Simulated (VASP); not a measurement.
# ZnSnN2: structure and properties in VASP, part 6 of 6

Aim: relax ZnSnN2, then compute properties on the relaxed cell. The start is a computed cell from the Materials Project.

VASP 6.6.1; PBEsol; plane waves and PAW (Zn, Sn_d, N).

So far, gap on the k-mesh (eV): step 2 (relaxing cell and atoms (PBEsol)) 0.150; step 3 (density, ELF and potential (PBEsol)) 0.150; step 5 (density of states (PBEsol)) 0.151; step 6 (electric field gradients (PBEsol)) 0.153. The relaxed cell has a, b, c = 5.836, 6.720, 5.468 Å (conventional setting).

### 7. Band structure (PBEsol), changed input

The mesh alone shows little of the dispersion and can miss band extrema, so KPOINTS_OPT adds a path through the symmetry points after the self-consistent cycle. Some settings are moved from the usual, to see what they do.

Input file INCAR:

```
SYSTEM = ZnSnN2
PREC = Accurate
ENCUT = 520
EDIFF = 1E-06
NELM = 100
ISMEAR = 0
SIGMA = 0.05
LREAL = .FALSE.
ALGO = Normal
GGA = PS
NBANDS = 109
LORBIT = 11
LWAVE = .FALSE.
LCHARG = .FALSE.
KPAR = 4
NCORE = 2
NELECT = 144.5
```

Input file POSCAR:

```
ZnSnN2
1.0
    5.8360657123      0.0000000000      0.0000000000
    0.0000000000      6.7203245607      0.0000000000
    0.0000000000      0.0000000000      5.4677603947
Zn Sn N
4 4 8
Direct
    0.5830873787      0.8749415132      0.9989062160
    0.4169126213      0.1250584868      0.4989062160
    0.9169126213      0.3749415132      0.4989062160
    0.0830873787      0.6250584868      0.9989062160
    0.5882806776      0.3750639218      0.9993234723
    0.4117193224      0.6249360782      0.4993234723
    0.9117193224      0.8750639218      0.4993234723
    0.0882806776      0.1249360782      0.9993234723
    0.5830128966      0.3733646601      0.3792424660
    0.4169871034      0.6266353399      0.8792424660
    0.9169871034      0.8733646601      0.8792424660
    0.0830128966      0.1266353399      0.3792424660
    0.5790743239      0.8767460613      0.3725288558
    0.4209256761      0.1232539387      0.8725288558
    0.9209256761      0.3767460613      0.8725288558
    0.0790743239      0.6232539387      0.3725288558
```

Input file KPOINTS:

```
Automatic mesh
0
Gamma
4 3 4
0 0 0
```

Input file KPOINTS_OPT:

```
Line mode
12
Line-mode
Reciprocal
  0.00000000   0.00000000   0.00000000 GAMMA
  0.00000000   0.00000000   0.50000000 X

  0.00000000   0.00000000   0.50000000 X
  0.50000000   0.00000000   0.50000000 S

  0.50000000   0.00000000   0.50000000 S
  0.50000000   0.00000000   0.00000000 Y

  0.50000000   0.00000000   0.00000000 Y
  0.00000000   0.00000000   0.00000000 GAMMA

  0.00000000   0.00000000   0.00000000 GAMMA
  0.00000000   0.50000000   0.00000000 Z

  0.00000000   0.50000000   0.00000000 Z
  0.00000000   0.50000000   0.50000000 U

  0.00000000   0.50000000   0.50000000 U
  0.50000000   0.50000000   0.50000000 R

  0.50000000   0.50000000   0.50000000 R
  0.50000000   0.50000000   0.00000000 T

  0.50000000   0.50000000   0.00000000 T
  0.00000000   0.50000000   0.00000000 Z

  0.50000000   0.00000000   0.00000000 Y
  0.50000000   0.50000000   0.00000000 T

  0.00000000   0.50000000   0.50000000 U
  0.00000000   0.00000000   0.50000000 X

  0.50000000   0.00000000   0.50000000 S
  0.50000000   0.50000000   0.50000000 R
```

Potentials, in the order of the species: Zn, Sn_d and N (PBE family, release 64).

Started as:

```sh
mpirun -np 8 vasp_std
```

What it wrote:

```text
[... set-up lines as in an earlier step ...]
 entering main loop
       N       E                     dE             d eps       ncg     rms          rms(c)
DAV:   1     0.184881398534E+04    0.18488E+04   -0.58172E+04  4261   0.205E+03
DAV:   2     0.338454122183E+03   -0.15104E+04   -0.13602E+04  3924   0.598E+02
DAV:   3    -0.623791415038E+02   -0.40083E+03   -0.37794E+03  4174   0.232E+02
DAV:   4    -0.103562761287E+03   -0.41184E+02   -0.40239E+02  4603   0.793E+01
DAV:   5    -0.104761501070E+03   -0.11987E+01   -0.11956E+01  4363   0.151E+01BRMIX: very serious problems
 the old and the new charge density differ
 old charge density:   144.00000 new  144.49999
BRMIX: very serious problems
 the old and the new charge density differ
 old charge density:   144.00000 new  144.49999
BRMIX: very serious problems
 the old and the new charge density differ
 old charge density:   144.00000 new  144.49999
BRMIX: very serious problems
 the old and the new charge density differ
 old charge density:   144.00000 new  144.49999
    0.256E+01
DAV:   6    -0.880787452155E+02    0.16683E+02   -0.14976E+01  6395   0.664E+01    0.125E+01
DAV:   7    -0.898428227347E+02   -0.17641E+01   -0.20958E+01  4155   0.149E+01    0.847E+00
DAV:   8    -0.895792697212E+02    0.26355E+00   -0.16591E+00  5196   0.642E+00    0.389E+00
DAV:   9    -0.894492141323E+02    0.13006E+00   -0.33003E-01  4800   0.298E+00    0.126E+00
DAV:  10    -0.894295302468E+02    0.19684E-01   -0.61854E-02  5449   0.106E+00    0.529E-01
DAV:  11    -0.894310405323E+02   -0.15103E-02   -0.13755E-02  4256   0.621E-01    0.326E-01
DAV:  12    -0.894304042359E+02    0.63630E-03   -0.24318E-03  5817   0.501E-01    0.131E-01
DAV:  13    -0.894304965261E+02   -0.92290E-04   -0.82743E-04  4219   0.937E-02    0.168E-01
DAV:  14    -0.894305123877E+02   -0.15862E-04   -0.19100E-05  6233   0.290E-02    0.186E-01
DAV:  15    -0.894305299131E+02   -0.17525E-04   -0.10523E-05  4179   0.196E-02    0.183E-01
DAV:  16    -0.894304747885E+02    0.55125E-04   -0.10619E-05  4705   0.170E-02    0.149E-01
DAV:  17    -0.894304323855E+02    0.42403E-04   -0.12587E-05  5025   0.153E-02    0.121E-01
DAV:  18    -0.894303817322E+02    0.50653E-04   -0.25741E-05  5065   0.223E-02    0.771E-02
DAV:  19    -0.894303492074E+02    0.32525E-04   -0.28149E-05  5121   0.310E-02    0.325E-02
DAV:  20    -0.894303428125E+02    0.63949E-05   -0.19459E-05  5286   0.175E-02    0.768E-03
DAV:  21    -0.894303420606E+02    0.75192E-06   -0.15349E-06  2498   0.631E-03
   1 F= -.89430342E+02 E0= -.89428525E+02  d E =-.363457E-02
 Start KPOINTS_OPT (optional k-point list driver)
k-point batch [1-18\144]
       N       E                     dE             ncg
DAV:   1     0.223452698746E+05   -0.99795E+04     4312
DAV:   2    -0.417054594477E+04   -0.26516E+05     3924
DAV:   3    -0.109068566115E+05   -0.67363E+04     4198
DAV:   4    -0.115526143354E+05   -0.64576E+03     4611
DAV:   5    -0.115709125687E+05   -0.18298E+02     4432
DAV:   6    -0.115714896506E+05   -0.57708E+00     5360
DAV:   7    -0.115715093058E+05   -0.19655E-01     5092
DAV:   8    -0.115715099949E+05   -0.68916E-03     5568
DAV:   9    -0.115715100071E+05   -0.12205E-04     3911
DAV:  10    -0.115715100074E+05   -0.26686E-06     2776
[...]
k-point batch [127-144\144]
       N       E                     dE             ncg
DAV:   1     0.222795265774E+05   -0.38447E+05     4230
DAV:   2    -0.418983544425E+04   -0.26469E+05     3924
DAV:   3    -0.109092082544E+05   -0.67194E+04     4198
DAV:   4    -0.115493849963E+05   -0.64018E+03     4619
DAV:   5    -0.115675363154E+05   -0.18151E+02     4310
DAV:   6    -0.115680994836E+05   -0.56317E+00     5440
DAV:   7    -0.115681177422E+05   -0.18259E-01     5137
DAV:   8    -0.115681181528E+05   -0.41066E-03     5568
DAV:   9    -0.115681181640E+05   -0.11156E-04     3690
DAV:  10    -0.115681181643E+05   -0.28559E-06     2864
```

The job ended after 7.6 min (8 MPI ranks of AMD EPYC 7R43, shared host; peak memory 3.5 GiB; 61 min of CPU time).

From OUTCAR (step 7):

```text
NELECT = 144.5

 ion  position               nearest neighbor table
   1  0.583  0.875  0.999-  10 2.04  14 2.04  13 2.04  11 2.06   7 3.34   8 3.34   7 3.34   6 3.36
                             5 3.36   5 3.36   6 3.36   8 3.39
   2  0.417  0.125  0.499-   9 2.04  13 2.04  14 2.04  12 2.06   8 3.34   7 3.34   8 3.34   5 3.36
                             6 3.36   6 3.36   5 3.36   7 3.39
   3  0.917  0.375  0.499-  12 2.04  16 2.04  15 2.04   9 2.06   5 3.34   6 3.34   5 3.34   8 3.36
                             7 3.36   7 3.36   8 3.36   6 3.39
   4  0.083  0.625  0.999-  11 2.04  15 2.04  16 2.04  10 2.06   6 3.34   5 3.34   6 3.34   7 3.36
                             8 3.36   8 3.36   7 3.36   5 3.39
   5  0.588  0.375  0.999-  15 2.06  10 2.07  14 2.07   9 2.08   3 3.34   4 3.34   3 3.34   2 3.36
                             1 3.36   1 3.36   2 3.36   8 3.37   8 3.37   6 3.37   6 3.37   4 3.39
   6  0.412  0.625  0.499-  16 2.06   9 2.07  13 2.07  10 2.08   4 3.34   3 3.34   4 3.34   1 3.36
                             2 3.36   2 3.36   1 3.36   7 3.37   7 3.37   5 3.37   5 3.37   3 3.39
   7  0.912  0.875  0.499-  13 2.06  12 2.07  16 2.07  11 2.08   1 3.34   2 3.34   1 3.34   4 3.36
                             3 3.36   3 3.36   4 3.36   6 3.37   6 3.37   8 3.37   8 3.37   2 3.39
   8  0.088  0.125  0.999-  14 2.06  11 2.07  15 2.07  12 2.08   2 3.34   1 3.34   2 3.34   3 3.36
                             4 3.36   4 3.36   3 3.36   5 3.37   5 3.37   7 3.37   7 3.37   1 3.39
   9  0.583  0.373  0.379-   2 2.04   3 2.06   6 2.07   5 2.08
  10  0.417  0.627  0.879-   1 2.04   4 2.06   5 2.07   6 2.08
  11  0.917  0.873  0.879-   4 2.04   1 2.06   8 2.07   7 2.08
  12  0.083  0.127  0.379-   3 2.04   2 2.06   7 2.07   8 2.08
  13  0.579  0.877  0.373-   2 2.04   1 2.04   7 2.06   6 2.07
  14  0.421  0.123  0.873-   1 2.04   2 2.04   8 2.06   5 2.07
  15  0.921  0.377  0.873-   4 2.04   3 2.04   5 2.06   8 2.07
  16  0.079  0.623  0.373-   3 2.04   4 2.04   6 2.06   7 2.07

 E-fermi :   7.3980

 k-point     1 :       0.0000    0.0000    0.0000
  band No.  band energies     occupation
    ...
     69       4.5476      2.00000
     70       5.2789      2.00000
     71       5.3280      2.00000
     72       5.3656      2.00000
     73       5.4866      2.00000
     74       8.0514      0.00000
     75       8.9518      0.00000
     76       9.4466      0.00000
     77      10.1539      0.00000
     78      10.3369      0.00000
    ...

  Total        6.9974670      6.8380288      7.8514408      0.0000000      0.0000000      0.0000000
  in kB       52.2795147     51.0883187     58.6597282      0.0000000      0.0000000      0.0000000
  external PRESSURE =      54.0091872 kB  Pullay stress =       0.0000000 kB

 POSITION                                       TOTAL-FORCE (eV/Angst)
 -----------------------------------------------------------------------------------
      3.40294      5.87989      5.46178         0.010926      0.002926      0.014137
      2.43313      0.84043      2.72790        -0.010926     -0.002926      0.014137
      5.35116      2.51973      2.72790        -0.010926      0.002926      0.014137
      0.48490      4.20060      5.46178         0.010926     -0.002926      0.014137
      3.43324      2.52055      5.46406        -0.010881     -0.003401     -0.002204
      2.40282      4.19977      2.73018         0.010881      0.003401     -0.002204
      5.32085      5.88071      2.73018         0.010881     -0.003401     -0.002204
      0.51521      0.83961      5.46406        -0.010881      0.003401     -0.002204
      3.40250      2.50913      2.07361         0.040419     -0.041724      0.043261
      2.43356      4.21119      4.80749        -0.040419      0.041724      0.043261
      5.35160      5.86929      4.80749        -0.040419     -0.041724      0.043261
      0.48447      0.85103      2.07361         0.040419      0.041724      0.043261
      3.37952      5.89202      2.03690        -0.031704      0.043092     -0.055195
      2.45655      0.82831      4.77078         0.031704     -0.043092     -0.055195
      5.37458      2.53186      4.77078         0.031704      0.043092     -0.055195
      0.46148      4.18847      2.03690        -0.031704     -0.043092     -0.055195
 -----------------------------------------------------------------------------------
    total drift:                                0.000000     -0.000000     -0.003040

  FREE ENERGIE OF THE ION-ELECTRON SYSTEM (eV)
  ---------------------------------------------------
  free  energy   TOTEN  =       -89.4303420606 eV

  energy  without entropy=      -89.4267074946  energy(sigma->0) =      -89.42852478

[... 8 parts as in an earlier step ...]

[... 8 further parts left out ...]
```

The run converged; its settings lie outside those of the reference runs, so its numbers are set aside.

Settings moved from the usual: NELECT = 144.5.

NELECT differs from the neutral count, so the cell is charged against a uniform background: another system, not a numerical setting.

### 8. Outcome

```json
{"relaxed volume": "13.40 Å³/atom", "relaxed conventional cell a, b, c": "5.836, 6.720, 5.468 Å", "space group after relaxing, within 0.02 Å": "Pna2_1 (No. 33)", "band gap": "0.150 eV, direct", "gap among the points of the DOS mesh alone, an upper bound": "0.151 eV", "largest field gradient Vzz": "-29.12 V/Å² on N13"}
```

**Reading.** With PBEsol, ZnSnN2 relaxes to 13.40 Å³/atom in space group Pna2_1 (held by the symmetry of the run) and has a direct gap of 0.150 eV. Band structure (PBEsol): On this path the gap is direct, 0.15 eV, with the valence top at Γ and the conduction bottom at Γ. Spin-orbit coupling is left out, and with elements this heavy it would split and shift bands near the edges, and it can change the kind of a small gap. No search among competing phases was made, and a listed structure need not be the one stable at ambient conditions. All values are for a static lattice at zero temperature.

[Lines on the potential files, build, host, timing and source positions are cut from VASP's logs without a mark.]

[Logs are printed without paths, hosts, clocks, repeated set-up lines and the standing remarks that a program may print on its own settings, such as how far it seeks lower states.]

[Hosts, paths, dates, database ids (printed as entryN), source tags and the programs' standing remarks are cut or masked in the printed files.]

[A measured line is paired with the nearest computed mode of its activity, which favours agreement.]

[In band tables of VASP the shares of atoms and orbitals are scaled to a sum of 1 inside the atoms' spheres.]
